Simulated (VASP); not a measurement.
# Cs2NaYBr6 (Fm-3m) in VASP: further runs

Cs2NaYBr6 is run at these levels: r2SCAN; tasks: single point.

Program: VASP 6.6.1. These are calculated values, not measurements. Logs are shortened: lines on timing, memory, paths and dates and some standing lists are left out, and cuts for length are marked.

## Step 1: The cell of the first run

It takes space group Fm-3m (No. 225, cubic). Conventional cell: a = 11.480 Å, b = 11.480 Å, c = 11.480 Å, α = 90.00°, β = 90.00°, γ = 90.00°. Cs (site symmetry -43m) has 12 Br at 4.06 Å and 4 Na at 4.97 Å and 4 Y at 4.97 Å within 5.3 Å. Na (site symmetry m-3m) has 6 Br at 2.94 Å within 3.9 Å. Y (site symmetry m-3m) has 6 Br at 2.80 Å within 3.7 Å. Within 3.7 Å of Br (site symmetry 4mm) lie 1 Y at 2.80 Å and 1 Na at 2.94 Å.

## Step 2: Single point, r2SCAN

Input file POSCAR:

```
Cs2NaYBr6
1.0
    0.0000000000      5.7399607000      5.7399607000
    5.7399607000      0.0000000000      5.7399607000
    5.7399607000      5.7399607000      0.0000000000
Cs Na Y Br
2 1 1 6
Direct
    0.2500000000      0.2500000000      0.2500000000
    0.7500000000      0.7500000000      0.7500000000
    0.5000000000      0.5000000000      0.5000000000
    0.0000000000      0.0000000000      0.0000000000
    0.7564533214      0.2435466786      0.2435466786
    0.2435466786      0.7564533214      0.2435466786
    0.2435466786      0.7564533214      0.7564533214
    0.7564533214      0.2435466786      0.7564533214
    0.2435466786      0.2435466786      0.7564533214
    0.7564533214      0.7564533214      0.2435466786
```

Input file INCAR.step1:

```
PREC     = Accurate       # precision mode
ENCUT    = 520            # plane-wave cutoff, eV
ISMEAR   = -1             # smearing method
SIGMA    = 0.02           # smearing width, eV
LREAL    = F              # projectors in reciprocal space
LASPH    = T              # aspherical terms in the spheres
NELM     = 100            # most SCF steps
NBANDS   = 50             # bands
GGA      = PE             # functional
ALGO     = Normal         # electronic algorithm
EDIFF    = 1E-4           # SCF threshold, eV
LWAVE    = T              # write WAVECAR
LCHARG   = F              # write CHGCAR
```

Input file INCAR.step2:

```
PREC     = Accurate       # precision mode
ENCUT    = 520            # plane-wave cutoff, eV
EDIFF    = 1E-7           # SCF threshold, eV
ISMEAR   = -1             # smearing method
SIGMA    = 0.02           # smearing width, eV
LREAL    = F              # projectors in reciprocal space
LASPH    = T              # aspherical terms in the spheres
NELM     = 100            # most SCF steps
ALGO     = Normal         # electronic algorithm
ISIF     = 2              # what is computed and relaxed
LWAVE    = F              # write WAVECAR
LCHARG   = F              # write CHGCAR
METAGGA  = R2SCAN         # meta-GGA
LMIXTAU  = T            
NBANDS   = 50             # bands
ISTART   = 1
```

Input file KPOINTS:

```
regular mesh
0
Gamma
  4 4 4
```

Potentials or basis: VASP PAW PBE potentials, release 64 (Cs_sv, Na_pv, Y_sv, Br).

The run is started by

```console
$ cat potpaw_PBE.64/Cs_sv/POTCAR potpaw_PBE.64/Na_pv/POTCAR potpaw_PBE.64/Y_sv/POTCAR potpaw_PBE.64/Br/POTCAR > POTCAR
$ cp INCAR.step1 INCAR
$ mpirun -np 1 vasp_std > vasp.out
$ cp INCAR.step2 INCAR
$ mpirun -np 1 vasp_std > vasp.out
```

OUTCAR:

```text
PREC = Accurate
   ENCUT = 520
   EDIFF = 1E-7
   ISMEAR = -1
   LREAL = F
   LASPH = T
   NELM = 100
   ISIF = 2
   METAGGA = R2SCAN
   ISTART = 1

 ion  position               nearest neighbor table
   1  0.250  0.250  0.250-
   2  0.750  0.750  0.750-
   3  0.500  0.500  0.500-
   4  0.000  0.000  0.000-   5 2.80   6 2.80   7 2.80   8 2.80   9 2.80  10 2.80
   5  0.756  0.244  0.244-   4 2.80
   6  0.244  0.756  0.244-   4 2.80
   7  0.244  0.756  0.756-   4 2.80
   8  0.756  0.244  0.756-   4 2.80
   9  0.244  0.244  0.756-   4 2.80
  10  0.756  0.756  0.244-   4 2.80

  LATTYP: Found a face centered cubic cell.
 ALAT       =    11.4799214000

  Lattice vectors:

 A1 = (   0.0000000000,   5.7399607000,   5.7399607000)
 A2 = (   5.7399607000,   0.0000000000,   5.7399607000)
 A3 = (   5.7399607000,   5.7399607000,   0.0000000000)

Analysis of symmetry for initial positions (statically):
=====================================================================
 Subroutine PRICEL returns:
 Original cell was already a primitive cell.

 Routine SETGRP: Setting up the symmetry group for a
 face centered cubic supercell.

 Subroutine GETGRP returns: Found 48 space group operations
 (whereof 48 operations were pure point group operations)
 out of a pool of 48 trial point group operations.

The static configuration has the point symmetry O_h .

Analysis of symmetry for dynamics (positions and initial velocities):
=====================================================================
 Subroutine PRICEL returns:
 Original cell was already a primitive cell.

 Routine SETGRP: Setting up the symmetry group for a
 face centered cubic supercell.

 Subroutine GETGRP returns: Found 48 space group operations
 (whereof 48 operations were pure point group operations)
 out of a pool of 48 trial point group operations.

The dynamic configuration has the point symmetry O_h .

 Subroutine INISYM returns: Found 48 space group operations
 (whereof 48 operations are pure point group operations),
 and found     1 'primitive' translations

----------------------------------------------------------------------------------------

                                     Primitive cell

  volume of cell :     378.2307

  direct lattice vectors                    reciprocal lattice vectors
     0.000000000  5.739960700  5.739960700    -0.087108610  0.087108610  0.087108610
     5.739960700  0.000000000  5.739960700     0.087108610 -0.087108610  0.087108610
     5.739960700  5.739960700  0.000000000     0.087108610  0.087108610 -0.087108610

  length of vectors
     8.117530269  8.117530269  8.117530269     0.150876539  0.150876539  0.150876539

  position of ions in fractional coordinates (direct lattice)
     0.250000000  0.250000000  0.250000000
     0.750000000  0.750000000  0.750000000
     0.500000000  0.500000000  0.500000000
     0.000000000  0.000000000  0.000000000
     0.756453321  0.243546679  0.243546679
     0.243546679  0.756453321  0.243546679
     0.243546679  0.756453321  0.756453321
     0.756453321  0.243546679  0.756453321
     0.243546679  0.243546679  0.756453321
     0.756453321  0.756453321  0.243546679

  ion indices of the primitive-cell ions
   primitive index   ion index
                 1           1
                 2           2
                 3           3
                 4           4
                 5           5
                 6           6
                 7           7
                 8           8
                 9           9
                10          10

----------------------------------------------------------------------------------------

 KPOINTS: regular mesh

Automatic generation of k-mesh.
 Grid dimensions read from file:
 generate k-points for:    4    4    4

 Generating k-lattice:

  Cartesian coordinates                     Fractional coordinates (reciprocal lattice)
    -0.021777153  0.021777153  0.021777153     0.250000000  0.000000000  0.000000000
     0.021777153 -0.021777153  0.021777153     0.000000000  0.250000000  0.000000000
     0.021777153  0.021777153 -0.021777153     0.000000000  0.000000000  0.250000000

  Length of vectors
     0.037719135  0.037719135  0.037719135

  Shift w.r.t. Gamma in fractional coordinates (k-lattice)
     0.000000000  0.000000000  0.000000000

 Subroutine IBZKPT returns following result:
 ===========================================

 Found      8 irreducible k-points:

 Following reciprocal coordinates:
            Coordinates               Weight
  0.000000  0.000000  0.000000      1.000000
  0.250000  0.000000  0.000000      8.000000
  0.500000  0.000000  0.000000      4.000000
  0.250000  0.250000  0.000000      6.000000
  0.500000  0.250000  0.000000     24.000000
 -0.250000  0.250000  0.000000     12.000000
  0.500000  0.500000  0.000000      3.000000
 -0.250000  0.500000  0.250000      6.000000
   k-points           NKPTS =      8   k-points in BZ     NKDIM =      8   number of bands    NBANDS=     50
   number of dos      NEDOS =    301   number of ions     NIONS =     10
   total plane-waves  NPLWV = 216000
   dimension x,y,z NGX =    60 NGY =   60 NGZ =   60
   dimension x,y,z NGXF=   120 NGYF=  120 NGZF=  120
   ions per type =               2   1   1   6
   NGX,Y,Z   is equivalent  to a cutoff of  12.29, 12.29, 12.29 a.u.
   NGXF,Y,Z  is equivalent  to a cutoff of  24.58, 24.58, 24.58 a.u.
 SYSTEM =  unknown system
   PREC   = accura    normal or accurate (medium, high low for compatibility)
   ISTART =      1    job   : 0-new  1-cont  2-samecut
   ICHARG =      0    charge: 1-file 2-atom 10-const
   ISPIN  =      1    spin polarized calculation?
   LNONCOLLINEAR =      F non collinear calculations
   LSORBIT =      F    spin-orbit coupling
   LASPH  =      T    aspherical Exc in radial PAW
   ENCUT  =  520.0 eV  38.22 Ry    6.18 a.u.  15.09 15.09 15.09*2*pi/ulx,y,z
   NELM   =    100;   NELMIN=  2; NELMDL=  0     # of ELM steps
   EDIFF  = 0.1E-06   stopping-criterion for ELM
   LREAL  =      F    real-space projection
   EDIFFG = 0.1E-05   stopping-criterion for IOM
   NSW    =      0    number of steps for IOM
   IBRION =     -1    ionic relax: 0-MD 1-quasi-New 2-CG
   NFREE  =      0    steps in history (QN), initial steepest desc. (CG)
   ISIF   =      2    stress and relaxation
   ISYM   =      2    0-nonsym 1-usesym 2-fastsym
   POTIM  = 0.5000    time-step for ionic-motion
   TEBEG  =    0.0;   TEEND  =   0.0 temperature during run
   PSTRESS=    0.0 pullay stress
   NELECT =      78.0000    total number of electrons
   NUPDOWN=      -1.0000    fix difference up-down
   EMIN   =  10.00;   EMAX   =-10.00  energy-range for DOS
   EFERMI =   0.00;   METHOD = LEGACY
   ISMEAR =    -1;   SIGMA  =   0.02  broadening in eV -4-tet -1-fermi 0-gaus
   EFERMI_NEDOS =   21; number of points for ismear=-14 and -15
   IALGO  =     38    algorithm
   IMIX   =      4    mixing-type and parameters
     AMIX     =   0.40;   BMIX     =  1.00
     AMIX_MAG =   1.60;   BMIX_MAG =  1.00
  volume/ion in A,a.u.               =      37.82       255.24
  Fermi-wavevector in a.u.,A,eV,Ry     =   0.967210  1.827762 12.728185  0.935495
  Thomas-Fermi vector in A             =   2.097077
   LORBIT       =      0    0 simple, 1 ext, 2 COOP (PROOUT), +10 PAW based schemes
   METAGGA = R2SCAN    functional components
   LHFCALC =     F    Hartree Fock is set to
   AEXX    =    0.0000 exact exchange contribution
   IVDW    =     0    specifies the selected vdW correction
   LEPSILON=     F    determine dielectric tensor
   LRPA    =     F    only Hartree local field effects (RPA)
 non-spin polarized calculation
  energy-cutoff  :      520.00
  volume of cell :      378.23
 maximum number of plane-waves:     10204
   NGX = 31   NGY = 31   NGZ = 31

 number of electron      77.9999993 magnetization

 Free energy of the ion-electron system (eV)
  ---------------------------------------------------
  ext. energy  EPLUGINS =         0.00000000
  ---------------------------------------------------
  free energy    TOTEN  =      -174.55087999 eV

  energy without entropy =     -174.55087999  energy(sigma->0) =     -174.55087999

 E-fermi :  -0.6530     XC(G=0):  -8.0036

 val. band max:       -1.2091166039   @ k =   0.0000   0.0000   0.0000
 cond. band min:       3.5433160263   @ k =   0.0000   0.0000   0.0000
 fundamental gap:      4.7524326302
 Fermi energy:        -0.6529545807

 k-point     1 :       0.0000    0.0000    0.0000
  band No.  band energies     occupation
      1     -43.8980      2.00000
      2     -23.9045      2.00000
      3     -23.9042      2.00000
      4     -23.9042      2.00000
      5     -23.2335      2.00000
      6     -23.2335      2.00000
[... 42 lines left out ...]
     49       5.7076      0.00000
     50       5.7809      0.00000

 k-point     2 :       0.2500    0.0000    0.0000
  band No.  band energies     occupation
      1     -43.8980      2.00000
      2     -23.9045      2.00000
      3     -23.9042      2.00000
      4     -23.9042      2.00000
      5     -23.2335      2.00000
      6     -23.2335      2.00000
[... 42 lines left out ...]
     49       6.0729      0.00000
     50       6.0949      0.00000

 k-point     3 :       0.5000    0.0000    0.0000
  band No.  band energies     occupation
      1     -43.8980      2.00000
      2     -23.9045      2.00000
      3     -23.9042      2.00000
      4     -23.9042      2.00000
      5     -23.2335      2.00000
      6     -23.2335      2.00000
[... 42 lines left out ...]
     49       6.2126      0.00000
     50       6.2126      0.00000

 k-point     4 :       0.2500    0.2500    0.0000
  band No.  band energies     occupation
      1     -43.8980      2.00000
      2     -23.9045      2.00000
      3     -23.9042      2.00000
      4     -23.9042      2.00000
      5     -23.2335      2.00000
      6     -23.2335      2.00000
[... 42 lines left out ...]
     49       6.0212      0.00000
     50       6.0451      0.00000

 k-point     5 :       0.5000    0.2500    0.0000
  band No.  band energies     occupation
      1     -43.8980      2.00000
      2     -23.9045      2.00000
      3     -23.9042      2.00000
      4     -23.9042      2.00000
      5     -23.2335      2.00000
      6     -23.2335      2.00000
[... 42 lines left out ...]
     49       6.4113      0.00000
     50       6.6063      0.00000

 k-point     6 :      -0.2500    0.2500    0.0000
  band No.  band energies     occupation
      1     -43.8980      2.00000
      2     -23.9045      2.00000
      3     -23.9042      2.00000
      4     -23.9042      2.00000
      5     -23.2335      2.00000
      6     -23.2335      2.00000
[... 42 lines left out ...]
     49       6.2446      0.00000
     50       6.5870      0.00000

 k-point     7 :       0.5000    0.5000    0.0000
  band No.  band energies     occupation
      1     -43.8980      2.00000
      2     -23.9045      2.00000
      3     -23.9042      2.00000
      4     -23.9042      2.00000
      5     -23.2335      2.00000
      6     -23.2335      2.00000
[... 42 lines left out ...]
     49       6.5201      0.00000
     50       6.8455      0.00000

 k-point     8 :      -0.2500    0.5000    0.2500
  band No.  band energies     occupation
      1     -43.8980      2.00000
      2     -23.9045      2.00000
      3     -23.9042      2.00000
      4     -23.9042      2.00000
      5     -23.2335      2.00000
      6     -23.2335      2.00000
[... 42 lines left out ...]
     49       6.4936      0.00000
     50       6.5552      0.00000

------------------------ aborting loop because EDIFF is reached ----------------------------------------

  FORCE on cell =-STRESS in cart. coord.  units (eV):
  Direction    XX          YY          ZZ          XY          YZ          ZX
  --------------------------------------------------------------------------------------
  -------------------------------------------------------------------------------------
  Total       -1.5069516     -1.5069516     -1.5069516      0.0000000     -0.0000000      0.0000000
  in kB       -6.3834158     -6.3834158     -6.3834158      0.0000000     -0.0000000      0.0000000
  external PRESSURE =      -6.3834158 kB  Pullay stress =       0.0000000 kB

 VOLUME and BASIS-vectors are now :
 -----------------------------------------------------------------------------
  energy-cutoff  :      520.00
  volume of cell :      378.23
      direct lattice vectors                 reciprocal lattice vectors
     0.000000000  5.739960700  5.739960700    -0.087108610  0.087108610  0.087108610
     5.739960700  0.000000000  5.739960700     0.087108610 -0.087108610  0.087108610
     5.739960700  5.739960700  0.000000000     0.087108610  0.087108610 -0.087108610

 POSITION                                       TOTAL-FORCE (eV/Angst)
 -----------------------------------------------------------------------------------
      2.86998      2.86998      2.86998         0.000000     -0.000000      0.000000
      8.60994      8.60994      8.60994         0.000000     -0.000000      0.000000
      5.73996      5.73996      5.73996         0.000000     -0.000000      0.000000
      0.00000      0.00000      0.00000         0.000000     -0.000000      0.000000
      2.79590      5.73996      5.73996         0.001766     -0.000000      0.000000
      5.73996      2.79590      5.73996         0.000000      0.001766      0.000000
      8.68402      5.73996      5.73996        -0.001766     -0.000000      0.000000
      5.73996      8.68402      5.73996         0.000000     -0.001766      0.000000
      5.73996      5.73996      2.79590         0.000000     -0.000000      0.001766
      5.73996      5.73996      8.68402         0.000000     -0.000000     -0.001766
 -----------------------------------------------------------------------------------
    total drift:                                0.000000     -0.000000      0.000000

  FREE ENERGIE OF THE ION-ELECTRON SYSTEM (eV)
  ---------------------------------------------------
  free  energy   TOTEN  =      -174.5508799906 eV

  energy  without entropy=     -174.5508799906  energy(sigma->0) =     -174.55087999
```

Run time: 20 min. Hardware: 1 thread of Intel Xeon Platinum 8488C (Sapphire Rapids), shared host; peak memory 0.69 GiB.

What came out:

| Quantity | Value |
| --- | --- |
| Free energy | -174.5509 eV |
| Pressure | -0.6 GPa |
| Band gap on the k mesh | 4.75 eV |

Levels at points of the mesh, in eV from the valence-band top:
```
           k point  band 35  band 36  band 37  band 38  band 39  band 40  band 41  band 42  band 43  band 44
(0.00, 0.00, 0.00)    -0.27    -0.27     0.00     0.00     0.00     4.75     4.75     4.75     5.15     6.24
(0.50, 0.00, 0.00)    -0.32    -0.32    -0.31    -0.31    -0.23     4.88     4.98     4.98     6.61     6.65
(0.50, 0.50, 0.00)    -0.62    -0.62    -0.43    -0.43    -0.01     4.81     5.21     5.21     5.71     6.91
```

Caveat: the PAW data sets were made with another functional, which shifts forces and pressure a little; spin-orbit coupling is left out, which moves the levels of the heavy elements. r2SCAN opens gaps a little over a GGA but as a rule still falls short of measured ones.

(Part 1 of 2 ends here.)
